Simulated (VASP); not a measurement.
# ZrO2 under pressure and tension, part 3 of 3

How does ZrO2 change with the volume? The starting structure is a measured crystal structure from the Crystallography Open Database. All runs use LDA. The equilibrium cell comes from relaxations that aren't shown. At each volume, shape and positions are relaxed as far as symmetry leaves them free.

VASP 6.6.1.

Results so far: the equilibrium volume 0.0 GPa; 0.96 of the equilibrium volume 6.0 GPa; 1.04 of the equilibrium volume -7.3 GPa; 0.92 of the equilibrium volume 12.4 GPa; 0.98 of the equilibrium volume 2.9 GPa.

### 7. Relaxation at 1.02 of the equilibrium volume (continued)

Level of this step: LDA; plane waves and PAW (Zr_sv, O) (VASP).

From OUTCAR (step 7):

```text
  Total       -3.0809028     -3.0778377     -3.0868745      0.0000000      0.0000000     -0.0050686
  in kB      -35.4565019    -35.4212281    -35.5252276      0.0000000      0.0000000     -0.0583318
  external PRESSURE =     -35.4676525 kB  Pullay stress =       0.0000000 kB

 POSITION                                       TOTAL-FORCE (eV/Angst)
 -----------------------------------------------------------------------------------
      1.23869      0.22440      1.08653         0.000627     -0.000992     -0.001042
      3.45559      2.82070      1.50072        -0.000627     -0.000992      0.001042
      3.01778      4.96820      4.11510        -0.000627      0.000992      0.001042
      0.80088      2.37190      3.70091         0.000627      0.000992     -0.001042
      0.04283      1.72080      1.80667         0.000410     -0.001590     -0.000344
      4.65145      4.31709      0.78057        -0.000410     -0.001590      0.000344
      4.21364      3.47180      3.39496        -0.000410      0.001590      0.000344
     -0.39498      0.87550      4.42106         0.000410      0.001590     -0.000344
      1.88950      3.93098      2.49380         0.000710      0.000367     -0.000028
      2.80477      1.33469      0.09345        -0.000710      0.000367      0.000028
      2.36697      1.26161      2.70783        -0.000710     -0.000367      0.000028
      1.45170      3.85791      5.10818         0.000710     -0.000367     -0.000028
 -----------------------------------------------------------------------------------
    total drift:                                0.000000     -0.000000     -0.000000

  FREE ENERGIE OF THE ION-ELECTRON SYSTEM (eV)
  ---------------------------------------------------
  free  energy   TOTEN  =      -125.8179731451 eV

  energy  without entropy=     -125.8179731451  energy(sigma->0) =     -125.81797315

[... 2 parts as in an earlier step ...]

[... 2 further parts left out ...]
[key lines of the parts left out:]
E-fermi :   5.9363
```

1.02 of the equilibrium volume: 11.601 Å³ an atom and a pressure of -3.55 GPa, and 3.550 eV of gap on the mesh. Further runs on this cell, not shown, give the modes Bg (9) 740.7, Bu (7) 705.4, Ag (1) 106.7 cm⁻¹.

### 8. Relaxation at 0.9 of the equilibrium volume

Contents of INCAR:

```
SYSTEM = ZrO2
PREC = Accurate
ENCUT = 560
EDIFF = 1E-07
NELM = 100
ISMEAR = 0
SIGMA = 0.03
LREAL = .FALSE.
ALGO = Normal
GGA = CA
NBANDS = 60
LASPH = .TRUE.
LORBIT = 11
LWAVE = .FALSE.
LCHARG = .FALSE.
KPAR = 8
NCORE = 2
IBRION = 2
NSW = 50
ISIF = 4
EDIFFG = -0.003
```

Contents of POSCAR:

```
ZrO2
1.0
    4.9131216922      0.0000000000     -0.0100474527
    0.0000000000      5.0089537228      0.0000000000
   -0.8221291243      0.0000000000      4.9931744963
Zr O
4 8
Direct
    0.2777833996      0.0422494018      0.2093544626
    0.7222166004      0.5422494018      0.2906455374
    0.7222166004      0.9577505982      0.7906455374
    0.2777833996      0.4577505982      0.7093544626
    0.0733605562      0.3427103004      0.3360354634
    0.9266394438      0.8427103004      0.1639645366
    0.9266394438      0.6572896996      0.6639645366
    0.0733605562      0.1572896996      0.8360354634
    0.4474985878      0.7582313572      0.4818231349
    0.5525014122      0.2582313572      0.0181768651
    0.5525014122      0.2417686428      0.5181768651
    0.4474985878      0.7417686428      0.9818231349
```

Contents of KPOINTS:

```
Automatic mesh
0
Gamma
4 4 4
0 0 0
```

PAW data sets: Zr_sv and O (LDA family, release 64).

Command:

```bash
$ mpirun -np 16 vasp_std
```

The program printed:

```text
[... set-up lines as in an earlier step ...]
 entering main loop
       N       E                     dE             d eps       ncg     rms          rms(c)
DAV:   1     0.100233386237E+04    0.10023E+04   -0.56952E+04  3600   0.176E+03
DAV:   2    -0.611231171641E+02   -0.10635E+04   -0.10203E+04  4296   0.487E+02
DAV:   3    -0.140881725344E+03   -0.79759E+02   -0.79279E+02  4928   0.128E+02
DAV:   4    -0.146545724343E+03   -0.56640E+01   -0.56589E+01  5600   0.269E+01
[...]
DAV:  14    -0.124507722267E+03    0.54577E-05   -0.21374E-05  4072   0.248E-02    0.443E-03
DAV:  15    -0.124507722405E+03   -0.13753E-06   -0.26858E-06  4984   0.778E-03    0.301E-03
DAV:  16    -0.124507722396E+03    0.90840E-08   -0.11120E-07  2256   0.196E-03
   1 F= -.12450772E+03 E0= -.12450772E+03  d E =-.124508E+03
[... from here on, the cycles between the ionic steps are left out ...]
   2 F= -.12454312E+03 E0= -.12454312E+03  d E =-.353998E-01
   3 F= -.12457397E+03 E0= -.12457397E+03  d E =-.662442E-01
   5 F= -.12465018E+03 E0= -.12465018E+03  d E =-.762098E-01
   7 F= -.12481899E+03 E0= -.12481899E+03  d E =-.168810E+00
   9 F= -.12496927E+03 E0= -.12496927E+03  d E =-.150287E+00
  11 F= -.12500277E+03 E0= -.12500277E+03  d E =-.183781E+00
  13 F= -.12506569E+03 E0= -.12506569E+03  d E =-.629209E-01
  15 F= -.12510151E+03 E0= -.12510151E+03  d E =-.358174E-01
  17 F= -.12513855E+03 E0= -.12513855E+03  d E =-.370488E-01
  19 F= -.12515145E+03 E0= -.12515145E+03  d E =-.128984E-01
  21 F= -.12515555E+03 E0= -.12515555E+03  d E =-.409774E-02
  23 F= -.12515639E+03 E0= -.12515639E+03  d E =-.843145E-03
[...]
soft stop encountered!  aborting job ...
  24 F= -.12515685E+03 E0= -.12515685E+03  d E =-.456220E-03
 trial-energy change:   -0.000456  1 .order   -0.000463   -0.000880   -0.000046
 step:   1.0354(harm=  1.0324)  dis= 0.00263  next Energy=  -125.156851 (dE=-0.458E-03)
 deleting file STOPCAR
```

Run time: 9.3 min. Hardware: 16 MPI ranks of AMD EPYC 7R43, shared host; peak memory 3.8 GiB.

The run was stopped at its time limit, after 24 ionic steps.

### 9. Comparison

```
                           run            ended  volume (Å³/atom)  pressure (GPa)  gap on the mesh (eV)  Bg (9)  Bu (7)  Ag (1)  core minutes
 0.9 of the equilibrium volume  cut off by time                 -               -                     -       -       -       -         149.0
0.92 of the equilibrium volume        converged            10.464           12.38                 4.215   752.5   756.9   198.3         171.0
0.96 of the equilibrium volume        converged            10.919            5.99                 3.986   753.2   741.9   177.6          87.2
0.98 of the equilibrium volume        converged            11.146            2.93                 3.759   752.8   732.6   150.3         118.0
        the equilibrium volume        converged            11.374           -0.01                 3.582   751.1   721.2   117.9          6.13
1.02 of the equilibrium volume        converged            11.601           -3.55                  3.55   740.7   705.4   106.7         117.0
1.04 of the equilibrium volume        converged            11.829           -7.29                 3.559   724.5   688.6   114.1         110.0
```

Modes are in cm⁻¹ and matched by symmetry and order, imaginary ones as negative numbers. A number in brackets counts the listed modes of one symmetry from the lowest. The symmetry labels come from an automatic analysis and can be wrong where levels nearly coincide. Core minutes are wall time times ranks of the run shown, on a shared host.

### 10. Results

| Quantity | Value |
| --- | --- |
| pressure at 0.92 of the equilibrium volume | 12.38 GPa |
| pressure at 0.96 of the equilibrium volume | 5.99 GPa |
| pressure at 0.98 of the equilibrium volume | 2.93 GPa |
| pressure at the equilibrium volume | -0.01 GPa |
| pressure at 1.02 of the equilibrium volume | -3.55 GPa |
| pressure at 1.04 of the equilibrium volume | -7.29 GPa |

In words: Between 0.92 of the equilibrium volume and 1.04 of the equilibrium volume the pressure on ZrO2 goes from 12.4 to -7.3 GPa. The gap on the mesh doesn't change in one direction: 4.21, 3.99, 3.76, 3.58, 3.55, 3.56 eV. Semilocal functionals give gaps that are too small, spin-orbit coupling is left out, and the mesh may miss the true band edges, by more at some strains than at others. Where bands change their order, the gap's trend can turn. The Bg (9) mode goes from 752 to 725 cm⁻¹, but not steadily: 752, 753, 753, 751, 741, 725 cm⁻¹. The Bu (7) mode goes from 757 to 689 cm⁻¹, a mean mode Grüneisen parameter of 0.8. The Ag (1) mode goes from 198 to 114 cm⁻¹, but not steadily: 198, 178, 150, 118, 107, 114 cm⁻¹. The frequencies are harmonic, and the splitting of polar modes by their long-range field is left out. No result to use came from 0.9 of the equilibrium volume. Further runs on this material are not shown.

[Lines on the potential files, build, host, timing and source positions are cut from VASP's logs without a mark.]

[Logs are printed without paths, hosts, clocks, repeated set-up lines and the standing remarks that a program may print on its own settings, such as how far it seeks lower states.]

[Hosts, paths, dates, database ids (printed as entryN), source tags and the programs' standing remarks are cut or masked in the printed files.]
